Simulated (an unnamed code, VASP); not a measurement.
## ZnSe (Stilleite): VASP beside the unnamed code

Wanted: the spread between two codes on one cell, functional and k mesh. The cell is taken from a series of runs on this material, whose earlier steps may have relaxed, scaled, displaced or heated it; both programs get it as it stands.

Method: plane waves, with VASP 6.6.1 beside it; PBE, in the unnamed code.

**1. Starting point**

It takes space group R3m (No. 160, trigonal). The conventional cell has a = 4.013 Å, b = 4.013 Å, c = 9.990 Å, α = 90.00°, β = 90.00°, γ = 120.00°. Nearest to Zn lie 4 Se at 2.47 to 2.48 Å. Nearest to Se lie 4 Zn at 2.47 to 2.48 Å. Farther neighbours and most contacts between anions are not listed.

**2. The unnamed code: zone-centre phonons, PBE**

The unnamed code runs on its PAW soft_1 files.

Second derivatives magnify differences that forces hide, and they need a tight electronic threshold.

input.yaml

```yaml
crystal:
  lattice:
    - [0.0309008999, 2.8685522729, 2.8685522729]
    - [2.8685522729, 0.0309008999, 2.8685522729]
    - [2.8685522729, 2.8685522729, 0.0309008999]
  atoms:
    - { symbol: Zn, position: [-0.0008888318, -0.0008888318, -0.0008888318] }
    - { symbol: Se, position: [0.7508888318, 0.7508888318, 0.7508888318] }
kpoints:
  mp_grid: { grid: [12, 12, 12] }
hamiltonian:
  xc: pbe
  pseudopotentials: { kind: paw, paw: { folder: soft_1 } }
scf:
  occupations: { method: fixed }
output:
  eigenvalues: true
phonons:
  method: dfpt
  dielectric: true
  rigid_motions: translations
```

Run with:

```console
> dft run input.yaml --threads 4 --pin off --max-ram 10240MiB --backend cpu --events-out ev --progress --plain --runs-dir out
```

Numbers of over 12 decimals in the logs are rounded to 6 here.

The program printed:

```text
Engine: dft, x86_64-unknown-linux-gnu
Pseudopotentials: kind: paw
Pseudopotential: Zn, paw, valence charge 12, recommended cutoff 420 eV (normal), soft_1/Zn.paw
Pseudopotential: Se, paw, valence charge 16, recommended cutoff 420 eV (normal), soft_1/Se.paw
Functional definition: PBE
  parameter kappa = 0.804
  parameter beta = 0.066725
  exchange = pbe_x(kappa = kappa, mu = beta*pi^2/3)
  correlation = pbe_c(beta = beta)
Crystal: 2 atoms, lattice volume = 46.446 Å³
Basis set: ecut = 420 eV, 917 PW (Γ), exchange–correlation on 60×60×60 points (8 copies of the dense FFT grid, shifted against one another)
Bands: 18, of which v1, the nominal top of the filled ones, is band 14 counted from 1 (13 counted from 0)
Symmetry: 6 space group operations
k-points: 476 of 1728 (irreducible under 2 space group operations, time reversal used)
Non-local potential: Zn, projectors of the file, l = 0: 2, l = 1: 2, l = 2: 3, l = 3: 1
Non-local potential: Se, projectors of the file, l = 0: 2, l = 1: 2, l = 2: 3, l = 3: 1
PAW form: soft (Blöchl's): semilocal exchange-correlation on the pseudo side does not see the compensation charge
PAW one-centre angular grid: Zn, 590 points (default); XC on 64 Gauss nodes
PAW one-centre angular grid: Se, 590 points (default); XC on 64 Gauss nodes
Initial density: superposition of atomic densities (chi_scale 0.1, normalization cell, long waves kept (reshape's long-wave potential 0.00 eV rms))
Initial wavefunctions: pseudopotential atomic-orbital guess
Functional: x = pbe(κ = 0.804, μ = 0.219515), c = pbe(β = 0.066725)
SCF iter   1: F=—  HF=-8789.885865 eV  |F-HF|=—  |Δ(HF+E_count)|=         —  Δρ=6.13e-2  dr2=1.07e0  ethr=3.10e-3  ⟨swp⟩=4.4  Hψ=41415  notcnv=0  defer=777
preconditioner: auto → none  [insulator: Δε(μ)=1.026 eV  Ē_g=12.694 eV  n_scr=14 (ndim 8)  ℏωp=23.1 eV  f_vac=0.065  ε∞_Penn≈4.3]
SCF iter   2: F=—  HF=-8789.638264 eV  |F-HF|=—  |Δ(HF+E_count)|=   2.48e-1  Δρ=2.54e-2  dr2=2.02e-1  ethr=3.10e-3  ⟨swp⟩=3.0  Hψ=18907  notcnv=0  defer=907
SCF iter   3: F=—  HF=-8789.550232 eV  |F-HF|=—  |Δ(HF+E_count)|=   8.80e-2  Δρ=1.22e-2  dr2=3.64e-2  ethr=7.22e-4  ⟨swp⟩=2.0  Hψ=17187  notcnv=0  defer=904
SCF iter   4: F=—  HF=-8789.544708 eV  |F-HF|=—  |Δ(HF+E_count)|=   5.52e-3  Δρ=2.78e-3  dr2=2.08e-3  ethr=1.30e-4  ⟨swp⟩=2.0  Hψ=17180  notcnv=0  defer=909
SCF iter   5: F=—  HF=-8789.544975 eV  |F-HF|=—  |Δ(HF+E_count)|=   2.67e-4  Δρ=1.02e-3  dr2=3.13e-4  ethr=7.42e-6  ⟨swp⟩=2.0  Hψ=13811  notcnv=0  defer=949
SCF iter   6: F=—  HF=-8789.545060 eV  |F-HF|=—  |Δ(HF+E_count)|=   8.49e-5  Δρ=8.00e-5  dr2=2.29e-6  ethr=1.12e-6  ⟨swp⟩=2.0  Hψ=16178  notcnv=0  defer=949
SCF iter   7: F=—  HF=-8789.545058 eV  |F-HF|=—  |Δ(HF+E_count)|=   1.86e-6  Δρ=3.77e-5  dr2=5.48e-7  ethr=8.17e-9  ⟨swp⟩=2.0  Hψ=15232  notcnv=0  defer=11
SCF iter   8: F=—  HF=-8789.545058 eV  |F-HF|=—  |Δ(HF+E_count)|=   1.40e-7  Δρ=1.26e-5  dr2=3.98e-8  ethr=1.96e-9  ⟨swp⟩=2.9  Hψ=15058  notcnv=0  defer=24
SCF iter   9: F=—  HF=-8789.545058 eV  |F-HF|=—  |Δ(HF+E_count)|=   6.82e-9  Δρ=1.37e-6  dr2=6.02e-10  ethr=1.42e-10  ⟨swp⟩=2.0  Hψ=12266  notcnv=0  defer=19
SCF iter  10: F=-8789.545058 eV  HF=-8789.545058 eV  |F-HF|=1.46e-11  |Δ(HF+E_count)|=  4.00e-11  Δρ=2.11e-7  dr2=2.05e-11  ethr=1.00e-12  ⟨swp⟩=8.8  Hψ=55381  notcnv=0
SCF 1 converged in 10 iterations: F = -8789.545058 eV  dr2 = 2.05e-11
  greatest PAW one-centre occupation: 1.000 electrons in one spin orbital (limit 2), on the Se atom at site 1 (counted from 0), in its partial waves of l = 2
NSCF: frozen V_eff on 5 k-points
DFPT response loops at Γ: preconditioner auto → none (the input reference at scf.mixing.eps_inf says where Resta's filter doesn't serve); β = 0.50; Broyden in place of MSR1
── the response to a field inside a basis, on 14×14×14 k-points: an SCF that follows is theirs, and a resumed run solves both again ──
Bands: 15, of which v1, the nominal top of the filled ones, is band 14 counted from 1 (13 counted from 0)
k-points: 280
Initial density: handed on by an earlier stage of this run
Initial wavefunctions: pseudopotential atomic-orbital guess (no wavefunctions were taken with the density)
Eigensolver: Dense (280 Hₖ)
SCF iter   1: F=—  HF=-8789.543670 eV  |F-HF|=—  |Δ(HF+E_count)|=         —  Δρ=2.36e-4  dr2=8.91e-6  ethr=1.00e-1
preconditioner: auto → none  [insulator: Δε(μ)=1.254 eV  Ē_g=9.395 eV  n_scr=14 (ndim 8)  ℏωp=23.1 eV  f_vac=0.123  ε∞_Penn≈7.1]
SCF iter   2: F=—  HF=-8789.543670 eV  |F-HF|=—  |Δ(HF+E_count)|=   5.68e-7  Δρ=2.66e-4  dr2=1.40e-5  ethr=3.18e-8
SCF iter   3: F=—  HF=-8789.543677 eV  |F-HF|=—  |Δ(HF+E_count)|=   7.79e-6  Δρ=2.37e-4  dr2=1.52e-5  ethr=3.18e-8
SCF iter   4: F=-8789.543670 eV  HF=-8789.543670 eV  |F-HF|=1.84e-8  |Δ(HF+E_count)|=   7.53e-6  Δρ=1.35e-5  dr2=4.32e-8  ethr=3.18e-8
SCF 1 converged in 4 iterations: F = -8789.543670 eV  dr2 = 4.32e-8
DFPT response loops at Γ: mixed as the last ones told, above
WARN: field response: ε∞ stands inside a basis, on 14×14×14 points; the force constants stand on the 12×12×12 k-mesh, whose period is 12.17 times the interband length at k = (0.0000, 0.0000, 0.0000), direct gap 1.170 eV, under 14: take them and everything formed from them as unconverged, and compare with a denser kpoints.mp_grid
SCF converged after 10 iterations
Free energy (F): -8789.545058 eV
Harris-Foulkes:  -8789.545058 eV  (|F-HF|=1.46e-11)
Internal energy: -8789.545058 eV  (E = F + TS)
E sigma→0 (E₀):  -8789.545058 eV
Fermi energy:    6.301644 eV
--- Per-component energies (eV) ---
  E_band       = -394.192640
  E_kinetic    = 257.757134
  E_local      = -4870.274930  (includes V_loc(G=0)·N_el)
  E_nonlocal   = 466.152615
  E_hartree    = 2251.033645
  E_xc         = -163.296238
  E_vxc        = -141.076629  (∫ρ·V_xc dr)
  E_paw        = -4028.232668  (= ΣΔE_a)
  E_vpaw       = -608.817470  (= ΣTr[D̂ρ^β])
  E_aug_tail   = -0.000610  (compensation charges beyond the density's cutoff)
  E_ewald      = -2702.684006
  E_smearing   = -0.000000  (= −TS)
  E_closure    = -0.000000  (closes the sum)
  Σ components = -8789.545058   (vs F -8789.545058, Δ=0.00e0)
--- Band table (eV; the first three rows and the last of 476) ---
  k-point 0: bands = [... 10 lower, 0.1535, 6.2078, 6.3016, 6.3016, 7.4717, 11.9666, 12.1499, 12.1499]
  k-point 1: bands = [... 10 lower, 0.1529, 5.5475, 6.1515, 6.2319, 8.0814, 12.0308, 12.1265, 12.2664]
  k-point 2: bands = [... 10 lower, 0.1524, 4.4119, 5.9751, 6.0534, 8.7294, 12.1420, 12.4009, 12.5309]
  k-point 475: bands = [... 10 lower, 0.2938, 1.1409, 5.4896, 5.4896, 8.8976, 12.7500, 12.7500, 14.7715]
--- Phonons (Γ-DFPT): 2 representative perturbations + reference, on 476 of 1728 k-points (Σ response iterations 6) ---
  k mesh reduced under 2 symmetry operations, with k and −k counted as one. Each operation leaves every solved perturbation unchanged. A smaller set is not considered because the run solves the response to a homogeneous field
  ASR residual: 1.289e-4 → 0.000e0 eV/Å²; symmetrization residual: 2.390e-6 eV/Å²
  ASR residual per site (eV/Å²): 7.69e-5 1.29e-4
  Γ frequencies (cm⁻¹): 0.00 0.00 0.00 197.18 200.44 200.44
  ε∞ (high-frequency dielectric tensor):
        7.320999     0.028569     0.028569
        0.028569     7.320999     0.028569
        0.028569     0.028569     7.320999
  ε⁰ (static dielectric tensor: ions relaxed, cell fixed):
       10.545832     0.121027     0.121027
        0.121027    10.545832     0.121027
        0.121027     0.121027    10.545832
  ε⁰ − ε∞ (ionic part):
        3.224833     0.092458     0.092458
        0.092458     3.224833     0.092458
        0.092458     0.092458     3.224833
  softest optical mode at Γ: 197.18 cm⁻¹; the repairs (sum rule, projections) moved no ω² at Γ by more than (0.75 cm⁻¹)²
  Born effective charges Z* (e; rows j = field, columns β = displacement):
    site 0:
         2.07934    0.01815    0.01815
         0.01815    2.07934    0.01815
         0.01815    0.01815    2.07934
    site 1:
        -2.07934   -0.01815   -0.01815
        -0.01815   -2.07934   -0.01815
        -0.01815   -0.01815   -2.07934
  Z* charge neutrality: 2.782e-4 e pre-enforcement
  solved inside a basis spanned on kpoints, on 14×14×14 k-points transformed towards the longest dipole: ε∞ is read to err by 2.1e-2, Z* by 1.7e-2 e (field_mesh: kpoints solves on kpoints); Z* is corrected for what the basis lacks
  optical modes at Γ without the LO–TO term, one row a degenerate level:
      ω (cm⁻¹)  modes    IR ((D/Å)²/amu)
        197.18      1             2.8870
        200.44      2             5.4807
  optical modes at Γ + LO–TO along q̂ = [1.0000, 0.0000, 0.0000]:
      ω (cm⁻¹)  modes    IR ((D/Å)²/amu)
        198.26      1             2.8411
        200.44      1             2.7404
        239.26      1             2.7862
  optical modes at Γ + LO–TO along q̂ = [0.0000, 1.0000, 0.0000]:
      ω (cm⁻¹)  modes    IR ((D/Å)²/amu)
        198.26      1             2.8411
        200.44      1             2.7404
        239.26      1             2.7862
  optical modes at Γ + LO–TO along q̂ = [0.0000, 0.0000, 1.0000]:
      ω (cm⁻¹)  modes    IR ((D/Å)²/amu)
        198.26      1             2.8411
        200.44      1             2.7404
        239.26      1             2.7862
```

Elapsed: 2.6 min, on 4 threads of AMD EPYC (Zen 3), shared host; peak memory 1.8 GiB.

[end of part 1 of 2]

[Lines on the potential files, build, host, timing and source positions are cut from VASP's logs without a mark.]

[Logs are printed without paths, hosts, clocks, repeated set-up lines and the standing remarks that a program may print on its own settings, such as how far it seeks lower states.]

[Hosts, paths, dates, database ids (printed as entryN), source tags and the programs' standing remarks are cut or masked in the printed files.]

[VASP runs that did not converge can be left out without a line of their own.]
